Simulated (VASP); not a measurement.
# PrBi: how cutoff and mesh change the relaxed cell

Aim: test the relaxed volume of PrBi against cutoff and mesh. The starting structure is a measured crystal structure from the Crystallography Open Database.

Main program and level: VASP 6.6.1; Kohn-Sham DFT with plane waves and PAW; PBEsol.

The database entry behind the starting cell differs from later determinations by our own check (0.1 to 0.3 % short, probably kX units), so it need not match the best structure at ambient conditions.

## (1) Set-up

Symmetry: Fm-3m, No. 225, cubic system. Conventional cell: a = 6.448 Å, b = 6.448 Å, c = 6.448 Å, α = 90.00°, β = 90.00°, γ = 90.00°. Nearest to Bi lie 6 Pr at 3.22 Å. Nearest to Pr lie 6 Bi at 3.22 Å. Farther neighbours are not listed.

## (2) Reference relaxation

INCAR

```
SYSTEM = PrBi
PREC = Accurate
ENCUT = 450
EDIFF = 1E-06
NELM = 150
ISMEAR = 1
SIGMA = 0.15
LREAL = .FALSE.
ALGO = Normal
GGA = PS
NBANDS = 21
ISPIN = 2
MAGMOM = 0 2
LMAXMIX = 6
AMIX = 0.2
BMIX = 1E-04
AMIX_MAG = 0.8
BMIX_MAG = 1E-04
LORBIT = 11
LWAVE = .FALSE.
LCHARG = .FALSE.
KPAR = 2
IBRION = 2
NSW = 50
ISIF = 3
EDIFFG = -0.01
```

POSCAR

```
PrBi
1.0
    0.0000000000      3.2240000000      3.2240000000
    3.2240000000      0.0000000000      3.2240000000
    3.2240000000      3.2240000000      0.0000000000
Bi Pr
1 1
Direct
    0.5000000000      0.5000000000      0.5000000000
    0.0000000000      0.0000000000      0.0000000000
```

KPOINTS

```
Automatic mesh
0
Gamma
12 12 12
0 0 0
```

Potentials, in the order of the species: Bi_d and Pr (PBE family, release 64).

Started as:

```console
mpirun -np 2 vasp_std
```

Output:

```text
[banner, memory and clock lines left out]
running    2 mpi-ranks, on    1 nodes
 distrk:  each k-point on    1 cores,    2 groups
 distr:  one band on    1 cores,    1 groups

 POSCAR found type information on POSCAR BiPr
 POSCAR found :  2 types and       2 ions
|                                                                             |
|               ----> ADVICE to this user running VASP <----                  |
|                                                                             |
|     You enforced a specific xc type in the INCAR file but a different       |
|     [... a line on the potential file left out ...]
|     I HOPE YOU KNOW WHAT YOU ARE DOING!                                     |
|                                                                             |

 LDA part: xc-table for (Slater+PW92), standard interpolation
 POSCAR, INCAR and KPOINTS ok, starting setup
 FFT: planning ... GRIDC
 FFT: planning ... GRID_SOFT
 FFT: planning ... GRID
 WAVECAR not read
 entering main loop
       N       E                     dE             d eps       ncg     rms          rms(c)
DAV:   1     0.279972623962E+03    0.27997E+03   -0.11665E+04  6552   0.223E+03
DAV:   2     0.216371991468E+02   -0.25834E+03   -0.25135E+03  7899   0.427E+02
DAV:   3    -0.117306896398E+02   -0.33368E+02   -0.32251E+02  9266   0.180E+02
DAV:   4    -0.135490563560E+02   -0.18184E+01   -0.17465E+01 10907   0.378E+01
DAV:   5    -0.136599993147E+02   -0.11094E+00   -0.10687E+00 10370   0.659E+00    0.297E+01
DAV:   6    -0.165373659317E+02   -0.28774E+01   -0.70725E+01  8942   0.512E+01    0.596E+01
DAV:   7    -0.120469655203E+02    0.44904E+01   -0.32453E+01 10188   0.542E+01    0.263E+01
DAV:   8    -0.120870923021E+02   -0.40127E-01   -0.72820E-01  9797   0.470E+00    0.216E+01
DAV:   9    -0.119233052947E+02    0.16379E+00   -0.32103E-01 11138   0.607E+00    0.145E+01
DAV:  10    -0.119353355225E+02   -0.12030E-01   -0.10900E-01 11086   0.207E+00    0.103E+01
DAV:  11    -0.119418649812E+02   -0.65295E-02   -0.17917E-02 10701   0.996E-01    0.924E+00
DAV:  12    -0.119461410312E+02   -0.42760E-02   -0.57598E-03 10635   0.647E-01    0.930E+00
DAV:  13    -0.116954746343E+02    0.25067E+00   -0.22137E-01  9733   0.526E+00    0.101E+01
DAV:  14    -0.119310075223E+02   -0.23553E+00   -0.66929E-02  9219   0.216E+00    0.983E+00
[...]
DAV:  31    -0.119697902929E+02   -0.12885E-03   -0.83689E-06 10393   0.378E-02    0.913E-02
DAV:  32    -0.119700271046E+02   -0.23681E-03   -0.32498E-05  9709   0.744E-02    0.375E-02
DAV:  33    -0.119700638544E+02   -0.36750E-04   -0.59853E-06  8296   0.294E-02    0.177E-02
DAV:  34    -0.119700541320E+02    0.97224E-05   -0.11101E-06  5146   0.235E-02    0.189E-02
DAV:  35    -0.119700705970E+02   -0.16465E-04   -0.16667E-06  4906   0.228E-02    0.491E-03
DAV:  36    -0.119700693313E+02    0.12657E-05   -0.25180E-07  3722   0.108E-02    0.640E-03
DAV:  37    -0.119700713291E+02   -0.19977E-05   -0.29381E-07  3514   0.106E-02    0.277E-03
DAV:  38    -0.119700719707E+02   -0.64169E-06   -0.21309E-07  3575   0.881E-03
   1 F= -.11970072E+02 E0= -.11966163E+02  d E =-.119701E+02  mag=     2.0163
 curvature:   0.00 expect dE= 0.000E+00 dE for cont linesearch  0.000E+00
 trial: gam= 0.00000 g(F)=  0.997E-63 g(S)=  0.652E-02 ort = 0.000E+00 (trialstep = 0.100E+01)
 search vector abs. value=  0.652E-02
 bond charge predicted
       N       E                     dE             d eps       ncg     rms          rms(c)
DAV:   1    -0.122757291483E+02   -0.30566E+00   -0.41792E+00  7510   0.326E+01    0.576E+00
DAV:   2    -0.120584202412E+02    0.21731E+00   -0.16024E+00  8910   0.158E+01    0.430E+00
DAV:   3    -0.119965089460E+02    0.61911E-01   -0.23922E-01  9507   0.803E+00    0.160E+00
DAV:   4    -0.119745617427E+02    0.21947E-01   -0.81529E-02  8063   0.347E+00    0.435E-01
DAV:   5    -0.119727675782E+02    0.17942E-02   -0.11689E-02 10016   0.123E+00    0.263E-01
DAV:   6    -0.119719410858E+02    0.82649E-03   -0.14610E-03 10110   0.350E-01    0.124E-01
DAV:   7    -0.119718143932E+02    0.12669E-03   -0.32138E-04 10408   0.164E-01    0.104E-01
DAV:   8    -0.119717856970E+02    0.28696E-04   -0.13540E-04 10288   0.121E-01    0.739E-02
DAV:   9    -0.119718068203E+02   -0.21123E-04   -0.88175E-05 11794   0.647E-02    0.501E-02
DAV:  10    -0.119718301086E+02   -0.23288E-04   -0.55377E-05 11000   0.663E-02    0.257E-02
DAV:  11    -0.119718305099E+02   -0.40132E-06   -0.59835E-06  8401   0.249E-02
   2 F= -.11971831E+02 E0= -.11968555E+02  d E =-.175854E-02  mag=     2.0103
 trial-energy change:   -0.001759  1 .order   -0.001985   -0.006518    0.002548
 step:   0.6867(harm=  0.7189)  dis= 0.00000  next Energy=   -11.972237 (dE=-0.216E-02)
 bond charge predicted
       N       E                     dE             d eps       ncg     rms          rms(c)
DAV:   1    -0.120037599705E+02   -0.31930E-01   -0.43216E-01  7204   0.105E+01    0.194E+00
DAV:   2    -0.119844353621E+02    0.19325E-01   -0.16146E-01  8714   0.621E+00    0.143E+00
DAV:   3    -0.119750039221E+02    0.94314E-02   -0.23849E-02  9704   0.233E+00    0.573E-01
DAV:   4    -0.119730171699E+02    0.19868E-02   -0.13027E-02  9557   0.140E+00    0.267E-01
DAV:   5    -0.119724282604E+02    0.58891E-03   -0.11872E-03  9879   0.545E-01    0.107E-01
DAV:   6    -0.119723271655E+02    0.10109E-03   -0.16949E-04  9134   0.126E-01    0.361E-02
DAV:   7    -0.119723050920E+02    0.22073E-04   -0.75893E-05 11687   0.689E-02    0.201E-02
DAV:   8    -0.119723032773E+02    0.18147E-05   -0.15517E-05 10205   0.389E-02    0.181E-02
DAV:   9    -0.119723044687E+02   -0.11915E-05   -0.10154E-05 10887   0.250E-02    0.644E-03
DAV:  10    -0.119723043757E+02    0.93047E-07   -0.94369E-07  4280   0.994E-03
   3 F= -.11972304E+02 E0= -.11968833E+02  d E =-.223240E-02  mag=     2.0123
 curvature:  -0.35 expect dE=-0.206E-06 dE for cont linesearch -0.206E-06
 trial: gam=-0.00935 g(F)=  0.107E-58 g(S)=  0.580E-06 ort = 0.615E-04 (trialstep = 0.937E+00)
 search vector abs. value=  0.152E-09
 reached required accuracy - stopping structural energy minimisation
```

Wall time 4.1 min (2 MPI ranks of AMD EPYC 9R14 (Zen 4), shared host); peak memory 0.58 GiB.

Lines that name or quote the potential files are left out of all logs, and their timing lines are given in words.

From OUTCAR (step 2):

```text
ion  position               nearest neighbor table
   1  0.500  0.500  0.500-   2 3.22   2 3.22   2 3.22   2 3.22   2 3.22   2 3.22
   2  0.000  0.000  0.000-   1 3.22   1 3.22   1 3.22   1 3.22   1 3.22   1 3.22

  LATTYP: Found a face centered cubic cell.
 ALAT       =     6.4480000000

 Subroutine GETGRP returns: Found 48 space group operations
 (whereof 48 operations were pure point group operations)

The static configuration has the point symmetry O_h .

 Found     72 irreducible k-points:

   k-points           NKPTS =     72   k-points in BZ     NKDIM =     72   number of bands    NBANDS=     21

   dimension x,y,z NGX =    32 NGY =   32 NGZ =   32
   dimension x,y,z NGXF=    64 NGYF=   64 NGZF=   64

   ENCUT  =  450.0 eV  33.07 Ry    5.75 a.u.   7.89  7.89  7.89*2*pi/ulx,y,z

   NELECT =      28.0000    total number of electrons

 k-points in reciprocal lattice and weights: Automatic mesh
   0.00000000  0.00000000  0.00000000       0.001
   0.08333333  0.00000000  0.00000000       0.005
   0.16666667  0.00000000  0.00000000       0.005
   0.25000000  0.00000000  0.00000000       0.005
   0.33333333  0.00000000  0.00000000       0.005
   0.41666667  0.00000000  0.00000000       0.005
   0.50000000  0.00000000  0.00000000       0.002
   0.08333333  0.08333333  0.00000000       0.003
   0.16666667  0.08333333  0.00000000       0.014
[...]
-0.33333333  0.50000000  0.16666667       0.007
  -0.25000000  0.50000000  0.25000000       0.003

 average (electrostatic) potential at core
       1-103.3786       2 -73.3799

 E-fermi :   6.1478

 spin component 1
 k-point     1 :       0.0000    0.0000    0.0000
  band No.  band energies     occupation
    ...
      9     -11.7223      1.00000
     10      -4.5368      1.00000
     11       5.7664      1.00095
     12       5.7664      1.00095
     13       5.7664      1.00095
     14       6.1567      0.45022
     15       6.1567      0.45022
     16       6.1567      0.45020
     17       6.4243     -0.01282
     18       7.4123     -0.00000
    ...

 k-point     2 :       0.0833    0.0000    0.0000
  band No.  band energies     occupation
    ...
     11       5.5561      1.00000
     12       5.6986      1.00010
     13       5.6986      1.00010
     14       6.1449      0.51620
     15       6.1450      0.51618
     16       6.1571      0.44780
     17       6.4162     -0.01485
     18       7.0237     -0.00000
     19       7.2453     -0.00000
     20       7.2453     -0.00000
    ...

 k-point     3 :       0.1667    0.0000    0.0000
  band No.  band energies     occupation
    ...
     11       4.8865      1.00000
     12       5.4769      1.00000
     13       5.4769      1.00000
     14       6.1179      0.66506
     15       6.1179      0.66504
     16       6.1583      0.44119
     17       6.3859     -0.02367
     18       6.6655     -0.00001
     19       6.8149     -0.00000
     20       6.8149     -0.00000
    ...

 k-point     4 :       0.2500    0.0000    0.0000
  band No.  band energies     occupation
    ...
     11       4.0347      1.00000
     12       5.1381      1.00000
     13       5.1381      1.00000
     14       6.0891      0.80465
     15       6.0891      0.80464
     16       6.1599      0.43224
     17       6.3469     -0.03406
     18       6.5734     -0.00023
     19       6.5761     -0.00020
     20       6.5761     -0.00020
    ...

 k-point     5 :       0.3333    0.0000    0.0000
  band No.  band energies     occupation
    ...
     11       3.2867      1.00000
     12       4.8117      1.00000
     13       4.8117      1.00000
     14       6.0670      0.89066
     15       6.0670      0.89066
     16       6.1615      0.42313
     17       6.3294     -0.03543
     18       6.4735     -0.00443
     19       6.4735     -0.00443
     20       6.5611     -0.00034
    ...

 k-point     6 :       0.4167    0.0000    0.0000
  band No.  band energies     occupation
    ...
     11       2.7779      1.00000
     12       4.5908      1.00000
     13       4.5908      1.00000
     14       6.0536      0.93229
     15       6.0536      0.93228
     16       6.1625      0.41738
     17       6.3277     -0.03535
     18       6.4313     -0.01122
     19       6.4313     -0.01122
     20       6.5663     -0.00029
    ...

  Total       -0.0028323     -0.0028323     -0.0028323      0.0000000      0.0000000     -0.0000000
  in kB       -0.0687262     -0.0687262     -0.0687262      0.0000000      0.0000000     -0.0000000
  external PRESSURE =      -0.0687262 kB  Pullay stress =       0.0000000 kB

  energy-cutoff  :      450.00
  volume of cell :       66.03
      direct lattice vectors                 reciprocal lattice vectors
     0.000000000  3.207972671  3.207972671    -0.155861677  0.155861677  0.155861677
     3.207972671  0.000000000  3.207972671     0.155861677 -0.155861677  0.155861677
     3.207972671  3.207972671  0.000000000     0.155861677  0.155861677 -0.155861677

 POSITION                                       TOTAL-FORCE (eV/Angst)
 -----------------------------------------------------------------------------------
      3.20797      3.20797      3.20797         0.000000      0.000000     -0.000000
      0.00000      0.00000      0.00000        -0.000000     -0.000000      0.000000
 -----------------------------------------------------------------------------------
    total drift:                                0.000000     -0.000000      0.000000

  FREE ENERGIE OF THE ION-ELECTRON SYSTEM (eV)
  ---------------------------------------------------
  free  energy   TOTEN  =       -11.9723043757 eV

  energy  without entropy=      -11.9618902977  energy(sigma->0) =      -11.96883302

 reached required accuracy - stopping structural energy minimisation

 total charge
# of ion       s       p       d       f       tot
--------------------------------------------------
    1        1.434   1.732   9.884   0.000  13.051
    2        1.948   5.338   0.511   2.131   9.927
--------------------------------------------------
tot          3.382   7.070  10.395   2.131  22.978

 magnetization (x)
# of ion       s       p       d       f       tot
--------------------------------------------------
    1       -0.004  -0.073   0.004   0.000  -0.074
    2       -0.014  -0.041   0.023   1.967   1.935
--------------------------------------------------
tot         -0.019  -0.114   0.027   1.967   1.862

[... 6 further parts left out ...]
```

CONTCAR:

```
PrBi
   1.00000000000000
     0.0000000000000000    3.2079726706734730    3.2079726706734730
     3.2079726706734730    0.0000000000000000    3.2079726706734730
     3.2079726706734730    3.2079726706734730    0.0000000000000000
  Bi              Pr
     1     1
Direct
     0.5000000000000000    0.5000000000000000    0.5000000000000000
     0.0000000000000000    0.0000000000000000    0.0000000000000000
```

The cell holds one magnetic atom, so no antiferromagnetic order fits into it. Without U or exact exchange the f electrons of Pr come out too delocalised, which can shrink the cell and pin f bands at the Fermi level. The PAW data sets were made with PBE, which is usual practice but a small mismatch for other functionals. The run keeps the 48 symmetry operations of its start, so it cannot find a distortion of lower symmetry.

The reference relaxation ends at 33.014 Å³ an atom.

## (3) Relaxation with a cutoff of 340 eV

Against step 2 the input has ENCUT = 340.

Changes to INCAR since step 2:

```diff
@@ -2,3 +2,3 @@
 PREC = Accurate
-ENCUT = 450
+ENCUT = 340
 EDIFF = 1E-06
```

POSCAR is that of step 2.

KPOINTS is that of step 2.

Started as:

```console
mpirun -np 2 vasp_std
```

Output:

```text
[banner, memory and clock lines left out]
running    2 mpi-ranks, on    1 nodes
[...]
[... a notice as in an earlier step ...]

 LDA part: xc-table for (Slater+PW92), standard interpolation
 POSCAR, INCAR and KPOINTS ok, starting setup
[...]
entering main loop
       N       E                     dE             d eps       ncg     rms          rms(c)
DAV:   1     0.262267369092E+03    0.26227E+03   -0.99807E+03  6488   0.160E+03
DAV:   2     0.181450694253E+02   -0.24412E+03   -0.23843E+03  7615   0.389E+02
DAV:   3    -0.121290464838E+02   -0.30274E+02   -0.29333E+02  9091   0.155E+02
DAV:   4    -0.135758813250E+02   -0.14468E+01   -0.13764E+01 10792   0.320E+01
[...]
DAV:  29    -0.119686122949E+02   -0.35230E-03   -0.29355E-05  9462   0.557E-02    0.539E-02
DAV:  30    -0.119687087071E+02   -0.96412E-04   -0.19123E-05  9743   0.445E-02    0.155E-02
DAV:  31    -0.119687085211E+02    0.18600E-06   -0.13289E-06  4647   0.133E-02
   1 F= -.11968709E+02 E0= -.11964806E+02  d E =-.119687E+02  mag=     2.0155
[...]
DAV:  12    -0.119719916236E+02    0.70001E-06   -0.90560E-07  4323   0.110E-02
   2 F= -.11971992E+02 E0= -.11968913E+02  d E =-.328310E-02  mag=     2.0081
 trial-energy change:   -0.003283  1 .order   -0.003148   -0.011402    0.005105
 step:   0.7010(harm=  0.6907)  dis= 0.00000  next Energy=   -11.972751 (dE=-0.404E-02)
[...]
N       E                     dE             d eps       ncg     rms          rms(c)
DAV:   1    -0.120236354100E+02   -0.51643E-01   -0.68864E-01  7028   0.123E+01    0.256E+00
DAV:   2    -0.119943383921E+02    0.29297E-01   -0.27633E-01  8444   0.718E+00    0.192E+00
DAV:   3    -0.119773119097E+02    0.17026E-01   -0.41682E-02  9759   0.273E+00    0.761E-01
DAV:   4    -0.119741590613E+02    0.31528E-02   -0.23778E-02  9551   0.179E+00    0.378E-01
[...]
DAV:   8    -0.119727964425E+02    0.23237E-05   -0.27872E-05 10997   0.427E-02    0.216E-02
DAV:   9    -0.119727978013E+02   -0.13588E-05   -0.13329E-05 11273   0.270E-02    0.813E-03
DAV:  10    -0.119727975982E+02    0.20310E-06   -0.17758E-06  5397   0.902E-03
   3 F= -.11972798E+02 E0= -.11969483E+02  d E =-.408908E-02  mag=     2.0103
[...]
reached required accuracy - stopping structural energy minimisation
```

Elapsed: 2.8 min, on 2 MPI ranks; peak memory 0.45 GiB.

OUTCAR, selected parts (step 3):

```text
  Total       -0.0066880     -0.0066880     -0.0066880      0.0000000     -0.0000000      0.0000000
  in kB       -0.1631422     -0.1631422     -0.1631422      0.0000000     -0.0000000      0.0000000
  external PRESSURE =      -0.1631422 kB  Pullay stress =       0.0000000 kB

 POSITION                                       TOTAL-FORCE (eV/Angst)
 -----------------------------------------------------------------------------------
      3.20236      3.20236      3.20236         0.000000      0.000000      0.000000
      0.00000      0.00000      0.00000        -0.000000     -0.000000     -0.000000
 -----------------------------------------------------------------------------------
    total drift:                                0.000000      0.000000      0.000000

  FREE ENERGIE OF THE ION-ELECTRON SYSTEM (eV)
  ---------------------------------------------------
  free  energy   TOTEN  =       -11.9727975982 eV

  energy  without entropy=      -11.9628538156  energy(sigma->0) =      -11.96948300

 magnetization (x)
# of ion       s       p       d       f       tot
--------------------------------------------------
    1       -0.004  -0.073   0.004   0.000  -0.073
    2       -0.015  -0.045   0.024   1.960   1.924
--------------------------------------------------
tot         -0.019  -0.118   0.028   1.960   1.850

[... 2 parts as in an earlier step ...]

[... 2 further parts left out ...]
[key lines of the parts left out:]
E-fermi :   6.2024
```

With a cutoff of 340 eV the cell ends at 32.841 Å³ an atom, -0.52 % from the reference.

[end of part 1 of 2]

[Lines on the potential files, build, host, timing and source positions are cut from VASP's logs without a mark.]

[Logs are printed without paths, hosts, clocks, repeated set-up lines and the standing remarks that a program may print on its own settings, such as how far it seeks lower states.]

[Hosts, paths, dates, database ids (printed as entryN), source tags and the programs' standing remarks are cut or masked in the printed files.]
